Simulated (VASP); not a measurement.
Set up this calculation in VASP 6.6.1, as the native input.

| Property | Result |
| --- | --- |
| Task | relaxation of cell and atoms |
| Functional | PBE |
| Dispersion | D3(BJ) |
| Potentials or basis | VASP PAW PBE potentials, release 64 (S, V_sv) |
| Cutoff | 600 eV |
| k mesh | 12 × 12 × 1 |
| Occupations | gaussian, width 0.03 eV |
| Spin | collinear spin, ferromagnetic start |
| Starting moments | [0.0, 0.0, 2.0] μB |
| Further INCAR settings | ALGO = Normal; EDIFF = 1e-06; AMIX = 0.2; BMIX = 0.0001; IBRION = 2; EDIFFG = -0.01; NSW = 90; ISIF = 3 |

The structure of VS2 lies in POSCAR:

```
VS2
1.0
    3.2696652300      0.0000000000      0.0000000000
   -1.6348326100      2.8316131500      0.0000000000
    0.0000000000      0.0000000000     20.8404779300
S V
2 1
Direct
    0.6666666700      0.3333333400      0.4318519000
    0.3333333300      0.6666666600      0.5681481000
    0.0000000000      0.0000000000      0.5000000000
```

These files were run (other wordings do the same):

INCAR

```
ALGO     = Normal         # electronic algorithm
AMIX     = 0.2          
AMIX_MAG = 0.8          
BMIX     = 1E-4         
BMIX_MAG = 1E-4         
EDIFF    = 1E-6           # SCF threshold, eV
EDIFFG   = -0.01          # ionic threshold
ENCUT    = 600            # plane-wave cutoff, eV
GGA      = PE             # functional
IBRION   = 2              # ionic algorithm
ISIF     = 3              # what is computed and relaxed
ISMEAR   = 0              # smearing method
ISPIN    = 2              # spin polarisation
IVDW     = 12             # dispersion correction
LASPH    = True           # aspherical terms in the spheres
LATTICE_CONSTRAINTS= .TRUE. .TRUE. .FALSE.
LCHARG   = False          # write CHGCAR
LMAXMIX  = 4              # l up to which the mixer works
LORBIT   = 11             # projections on sites
LREAL    = False          # projectors in reciprocal space
LWAVE    = False          # write WAVECAR
MAGMOM   = 0 0 2          # initial moments
NELM     = 150            # most SCF steps
NSW      = 90             # ionic steps
PREC     = Accurate       # precision mode
SIGMA    = 0.03           # smearing width, eV
```

KPOINTS

```
k-points
0
Gamma
  12 12 1
```

Potentials or basis: VASP PAW PBE potentials, release 64 (S, V_sv).

Command:

```bash
$ cat potpaw_PBE.64/S/POTCAR potpaw_PBE.64/V_sv/POTCAR > POTCAR
$ mpirun -np 1 vasp_std > vasp.out
```

Results of the run:

| Item | Value |
| --- | --- |
| Relaxed volume | 59.21 Å³/atom |
| Relaxed cell | a = 3.137 Å, b = 3.137 Å, c = 20.840 Å, α = 90.00°, β = 90.00°, γ = 120.00° |
| Space group after relaxing (to 0.05 Å) | P-3m1 (No. 164) |
| Energy gained by relaxing | 28.8 meV/atom |
| Ionic steps | 7 |
| Largest force after relaxing | 0.009 eV/Å |
| Band gap on the k mesh | none (metal or under the smearing width) |
| Net moment | 0.24 μB per cell |
| Site moments | S -0.02; V +0.26 μB |
| Valence electrons inside the program's atomic spheres | S 3.70; V 11.59 |
| Dispersion energy per atom | -0.302 eV |

It took 11 min on 1 thread of Intel(R) Xeon(R) Platinum 8488C (Sapphire Rapids), with other jobs on the host, peak memory 0.54 GiB.
